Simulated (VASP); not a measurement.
# YCl (R-3m) in VASP: notebook

Runs on YCl. Level: PBEsol. Tasks: single point.

All numbers are computed with VASP 6.6.1; they aren't measurements. Logs are shortened: lines on timing, memory, paths and dates and some standing lists are left out, and cuts for length are marked.

## Step 1: The cell of the first run

It takes space group R-3m (No. 166, trigonal). The conventional cell has a = 3.752 Å, b = 3.752 Å, c = 27.525 Å, α = 90.00°, β = 90.00°, γ = 120.00°. Y (site symmetry 3m) has 3 Cl at 2.75 Å and 3 Y at 3.51 Å within 3.6 Å. Cl (site symmetry 3m) has 3 Y at 2.75 Å and 9 Cl at 3.72 to 3.75 Å within 3.8 Å.

## Step 2: Single point, PBEsol

INCAR

```
SYSTEM = YCl
PREC     = Accurate       ! precision mode
ENCUT    = 520            ! plane-wave cutoff, eV
EDIFF    = 1E-7           ! SCF threshold, eV
ISMEAR   = -1             ! smearing method
SIGMA    = 0.1            ! smearing width, eV
LREAL    = .False.        ! projectors in reciprocal space
LASPH    = .True.         ! aspherical terms in the spheres
NELM     = 100            ! most SCF steps
ALGO     = Normal         ! electronic algorithm
ISIF     = 2              ! what is computed and relaxed
LWAVE    = .False.        ! write WAVECAR
LCHARG   = .False.        ! write CHGCAR
GGA      = PS             ! functional
NBANDS   = 26             ! bands
```

KPOINTS

```
Automatic mesh
0
Gamma
  7 7 7
  0 0 0
```

POSCAR

```
YCl
1.0
    1.8761500000      1.0831960000      9.1750000000
   -1.8761500000      1.0831960000      9.1750000000
    0.0000000000     -2.1663910000      9.1750000000
Y Cl
2 2
Direct
    0.2168300000      0.2168300000      0.2168300000
    0.7831700000      0.7831700000      0.7831700000
    0.3883000000      0.3883000000      0.3883000000
    0.6117000000      0.6117000000      0.6117000000
```

Potentials or basis: VASP PAW PBE potentials, release 64 (Y_sv, Cl).

Launch:

```bash
$ cat potpaw_PBE.64/Y_sv/POTCAR potpaw_PBE.64/Cl/POTCAR > POTCAR
$ mpirun -np 1 vasp_std > vasp.out
```

OUTCAR:

```text
SYSTEM = YCl
   PREC = Accurate
   ENCUT = 520
   EDIFF = 1E-7
   ISMEAR = -1
   LREAL = .False.
   LASPH = .True.
   NELM = 100
   ISIF = 2
   GGA = PS

 ion  position               nearest neighbor table
   1  0.217  0.217  0.217-   4 2.75   4 2.75   4 2.75   2 3.51   2 3.51   2 3.51
   2  0.783  0.783  0.783-   3 2.75   3 2.75   3 2.75   1 3.51   1 3.51   1 3.51
   3  0.388  0.388  0.388-   2 2.75   2 2.75   2 2.75
   4  0.612  0.612  0.612-   1 2.75   1 2.75   1 2.75

  LATTYP: Found a trigonal (rhomboedric) cell.
 ALAT       =     9.4272942776
 COS(alpha) =     0.9207879992

  Lattice vectors:

 A1 = (   1.8761500000,   1.0831960000,   9.1750000000)
 A2 = (  -1.8761500000,   1.0831960000,   9.1750000000)
 A3 = (   0.0000000000,  -2.1663910000,   9.1750000000)

Analysis of symmetry for initial positions (statically):
=====================================================================
 Subroutine PRICEL returns:
 Original cell was already a primitive cell.

 Routine SETGRP: Setting up the symmetry group for a
 trigonal (rhombohedral) supercell.

 Subroutine GETGRP returns: Found 12 space group operations
 (whereof 12 operations were pure point group operations)
 out of a pool of 12 trial point group operations.

The static configuration has the point symmetry D_3d.

Analysis of symmetry for dynamics (positions and initial velocities):
=====================================================================
 Subroutine PRICEL returns:
 Original cell was already a primitive cell.

 Routine SETGRP: Setting up the symmetry group for a
 trigonal (rhombohedral) supercell.

 Subroutine GETGRP returns: Found 12 space group operations
 (whereof 12 operations were pure point group operations)
 out of a pool of 12 trial point group operations.

The dynamic configuration has the point symmetry D_3d.

 Subroutine INISYM returns: Found 12 space group operations
 (whereof 12 operations are pure point group operations),
 and found     1 'primitive' translations

----------------------------------------------------------------------------------------

                                     Primitive cell

  volume of cell :     111.8747

  direct lattice vectors                    reciprocal lattice vectors
     1.876150000  1.083196000  9.175000000     0.266503211  0.153865707  0.036330603
    -1.876150000  1.083196000  9.175000000    -0.266503211  0.153865707  0.036330603
     0.000000000 -2.166391000  9.175000000     0.000000000 -0.307731413  0.036330620

  length of vectors
     9.427294278  9.427294278  9.427294149     0.309868569  0.309868569  0.309868580

  position of ions in fractional coordinates (direct lattice)
[... 87 lines left out ...]
   IBRION =     -1    ionic relax: 0-MD 1-quasi-New 2-CG
   NFREE  =      0    steps in history (QN), initial steepest desc. (CG)
   ISIF   =      2    stress and relaxation
   ISYM   =      2    0-nonsym 1-usesym 2-fastsym
   POTIM  = 0.5000    time-step for ionic-motion
   TEBEG  =    0.0;   TEEND  =   0.0 temperature during run
   PSTRESS=    0.0 pullay stress
   NELECT =      36.0000    total number of electrons
   NUPDOWN=      -1.0000    fix difference up-down
   EMIN   =  10.00;   EMAX   =-10.00  energy-range for DOS
   EFERMI =   0.00;   METHOD = LEGACY
   ISMEAR =    -1;   SIGMA  =   0.10  broadening in eV -4-tet -1-fermi 0-gaus
   EFERMI_NEDOS =   21; number of points for ismear=-14 and -15
   IALGO  =     38    algorithm
   IMIX   =      4    mixing-type and parameters
     AMIX     =   0.40;   BMIX     =  1.00
     AMIX_MAG =   1.60;   BMIX_MAG =  1.00
  volume/ion in A,a.u.               =      27.97       188.74
  Fermi-wavevector in a.u.,A,eV,Ry     =   1.121842  2.119974 17.123336  1.258530
  Thomas-Fermi vector in A             =   2.258498
   LORBIT       =      0    0 simple, 1 ext, 2 COOP (PROOUT), +10 PAW based schemes
   GGA     = PS    functional components
   LHFCALC =     F    Hartree Fock is set to
   AEXX    =    0.0000 exact exchange contribution
   IVDW    =     0    specifies the selected vdW correction
   LEPSILON=     F    determine dielectric tensor
   LRPA    =     F    only Hartree local field effects (RPA)
 non-spin polarized calculation
  energy-cutoff  :      520.00
  volume of cell :      111.87
 maximum number of plane-waves:      3037
 NGX is ok and might be reduce to    70
   NGX = 35   NGY = 35   NGZ = 35

 number of electron      35.9999998 magnetization

 Free energy of the ion-electron system (eV)
  ---------------------------------------------------
  ext. energy  EPLUGINS =         0.00000000
  ---------------------------------------------------
  free energy    TOTEN  =       -23.63687292 eV

  energy without entropy =      -23.44432979  energy(sigma->0) =      -23.54060135

 E-fermi :   3.2427     XC(G=0):  -9.1425

 val. band max:        3.2411541362   @ k =  -0.2857   0.2857   0.0000
 cond. band min:       3.2442210799   @ k =  -0.4286   0.1429   0.1429
 fundamental gap:      0.0030669438
 Fermi energy:         3.2426746007

 k-point     1 :       0.0000    0.0000    0.0000
  band No.  band energies     occupation
      1     -39.5228      2.00000
      2     -39.4825      2.00000
      3     -19.7453      2.00000
      4     -19.4522      2.00000
      5     -19.4142      2.00000
      6     -19.4142      2.00000
[... 685 lines left out ...]
     25       6.8951      0.00000
     26       7.3391      0.00000

 [... further k-points ...]

------------------------ aborting loop because EDIFF is reached ----------------------------------------

  FORCE on cell =-STRESS in cart. coord.  units (eV):
  Direction    XX          YY          ZZ          XY          YZ          ZX
  --------------------------------------------------------------------------------------
  -------------------------------------------------------------------------------------
  Total       -0.8580711     -0.8580710      0.3957571      0.0000000      0.0000000      0.0000000
  in kB      -12.2885899    -12.2885890      5.6677078      0.0000000      0.0000002      0.0000000
  external PRESSURE =      -6.3031570 kB  Pullay stress =       0.0000000 kB

 VOLUME and BASIS-vectors are now :
 -----------------------------------------------------------------------------
  energy-cutoff  :      520.00
  volume of cell :      111.87
      direct lattice vectors                 reciprocal lattice vectors
     1.876150000  1.083196000  9.175000000     0.266503211  0.153865707  0.036330603
    -1.876150000  1.083196000  9.175000000    -0.266503211  0.153865707  0.036330603
     0.000000000 -2.166391000  9.175000000     0.000000000 -0.307731413  0.036330620

 POSITION                                       TOTAL-FORCE (eV/Angst)
 -----------------------------------------------------------------------------------
      0.00000      0.00000      5.96825         0.000000      0.000000      0.151499
      0.00000      0.00000     21.55675         0.000000     -0.000000     -0.151499
      0.00000      0.00000     10.68796         0.000000      0.000000      0.059410
      0.00000      0.00000     16.83704         0.000000     -0.000000     -0.059410
 -----------------------------------------------------------------------------------
    total drift:                               -0.000000      0.000000     -0.000000

  FREE ENERGIE OF THE ION-ELECTRON SYSTEM (eV)
  ---------------------------------------------------
  free  energy   TOTEN  =       -23.6368729179 eV

  energy  without entropy=      -23.4443297856  energy(sigma->0) =      -23.54060135
```

OSZICAR:

```text
N       E                     dE             d eps       ncg     rms          rms(c)
DAV:   1     0.219336427564E+03    0.21934E+03   -0.17694E+04  2296   0.129E+03
DAV:   2    -0.338295102182E+01   -0.22272E+03   -0.21451E+03  2778   0.300E+02
DAV:   3    -0.234003988352E+02   -0.20017E+02   -0.19820E+02  3716   0.689E+01
DAV:   4    -0.246191186646E+02   -0.12187E+01   -0.12154E+01  3624   0.153E+01
DAV:   5    -0.246425199304E+02   -0.23401E-01   -0.23393E-01  3416   0.201E+00    0.416E+01
DAV:   6    -0.238090335016E+02    0.83349E+00   -0.13523E+00  2742   0.599E+00    0.266E+01
DAV:   7    -0.236770602504E+02    0.13197E+00   -0.19455E+00  2680   0.649E+00    0.290E+00
DAV:   8    -0.236365518216E+02    0.40508E-01   -0.36966E-01  2570   0.319E+00    0.102E+00
DAV:   9    -0.236366333569E+02   -0.81535E-04   -0.18279E-02  3154   0.736E-01    0.371E-01
DAV:  10    -0.236367539976E+02   -0.12064E-03   -0.15661E-03  3370   0.247E-01    0.134E-01
DAV:  11    -0.236368403890E+02   -0.86391E-04   -0.43641E-04  3420   0.116E-01    0.921E-02
DAV:  12    -0.236368551265E+02   -0.14737E-04   -0.61565E-05  3214   0.405E-02    0.195E-02
DAV:  13    -0.236368717483E+02   -0.16622E-04   -0.29699E-05  2886   0.258E-02    0.255E-02
DAV:  14    -0.236368720350E+02   -0.28678E-06   -0.27565E-06  3016   0.879E-03    0.286E-03
DAV:  15    -0.236368727680E+02   -0.73300E-06   -0.14348E-06  2434   0.561E-03    0.168E-03
DAV:  16    -0.236368728975E+02   -0.12945E-06   -0.11185E-07  2672   0.168E-03    0.526E-04
DAV:  17    -0.236368729179E+02   -0.20397E-07   -0.20945E-08  1648   0.817E-04
   1 F= -.23636873E+02 E0= -.23540601E+02  d E =-.192543E+00
```

stdout:

```text
POSCAR found type information on POSCAR Y Cl
 POSCAR found :  2 types and       4 ions
 scaLAPACK will be used
 -----------------------------------------------------------------------------
|                                                                             |
|                                                                             |
|     You enforced a specific xc type in the INCAR file but a different       |
|     I HOPE YOU KNOW WHAT YOU ARE DOING!                                     |
|                                                                             |
 -----------------------------------------------------------------------------

 LDA part: xc-table for (Slater+PW92), standard interpolation
 POSCAR, INCAR and KPOINTS ok, starting setup
 FFT: planning ... GRIDC
 FFT: planning ... GRID_SOFT
 FFT: planning ... GRID
 WAVECAR not read
 entering main loop
```

It took 12 min on 1 thread of Intel Xeon Platinum 8259CL at 2.50GHz (Skylake/Cascade Lake), shared host; peak memory 0.77 GiB.

What came out:

- Free energy: -23.6369 eV
- Pressure: -0.6 GPa
- Largest force: 0.151 eV/Å
- Band gap on the k mesh: zero (bands 18 and 19 overlap by 0.10 eV)

Forces in eV/Å, atoms in the order of the input:
```
Y    0.000  0.000  0.151
Y    0.000  0.000 -0.151
Cl   0.000  0.000  0.059
Cl   0.000  0.000 -0.059
```

Levels at points of the mesh, in eV from the Fermi level:
```tsv
k point	band 16	band 17	band 18	band 19	band 20	band 21
(0.00, 0.00, 0.00)	-4.22	-2.08	0.02	1.71	1.71	1.97
```

Caveat: the PAW data sets were made with another functional, which shifts forces and pressure a little.

## Step 3: Single point, PBEsol

INCAR

```
PREC     = Accurate       # precision mode
ENCUT    = 520            # plane-wave cutoff, eV
EDIFF    = 1E-7           # SCF threshold, eV
ISMEAR   = -1             # smearing method
SIGMA    = 0.1            # smearing width, eV
LREAL    = False          # projectors in reciprocal space
LASPH    = True           # aspherical terms in the spheres
NELM     = 100            # most SCF steps
ALGO     = Normal         # electronic algorithm
ISIF     = 2              # what is computed and relaxed
LWAVE    = False          # write WAVECAR
LCHARG   = False          # write CHGCAR
GGA      = PS             # functional
NBANDS   = 26             # bands
```

KPOINTS

```
Automatic mesh
0
Gamma
  7 7 7
```

POSCAR is that of step 2.

Potentials or basis: VASP PAW PBE potentials, release 64 (Y_sv, Cl).

Launch:

```bash
$ cat potpaw_PBE.64/Y_sv/POTCAR potpaw_PBE.64/Cl/POTCAR > POTCAR
$ mpirun -np 1 vasp_std > vasp.out
```

It took 13 min on 1 thread of Intel Xeon Platinum 8259CL at 2.50GHz (Skylake/Cascade Lake), shared host; peak memory 0.76 GiB.

The run converged. Its results:

```yaml
Free_energy: -23.6369 eV
Pressure: -0.6 GPa
Largest_force: 0.151 eV/Å
Band_gap_on_the_k_mesh: zero (bands 18 and 19 overlap by 0.10 eV)
```

Forces on the atoms (eV/Å):
```
Y    0.000  0.000  0.151
Y    0.000  0.000 -0.151
Cl   0.000  0.000  0.059
Cl   0.000  0.000 -0.059
```

Stress tensor (GPa, compression positive):
```
-1.23  0.00  0.00
 0.00 -1.23  0.00
 0.00  0.00  0.57
```

Levels at points of the mesh, in eV from the Fermi level:
| k point | band 16 | band 17 | band 18 | band 19 | band 20 | band 21 |
| --- | --- | --- | --- | --- | --- | --- |
| (0.00, 0.00, 0.00) | -4.22 | -2.08 | 0.02 | 1.71 | 1.71 | 1.97 |

Caveat: the PAW data sets were made with another functional, which shifts forces and pressure a little.
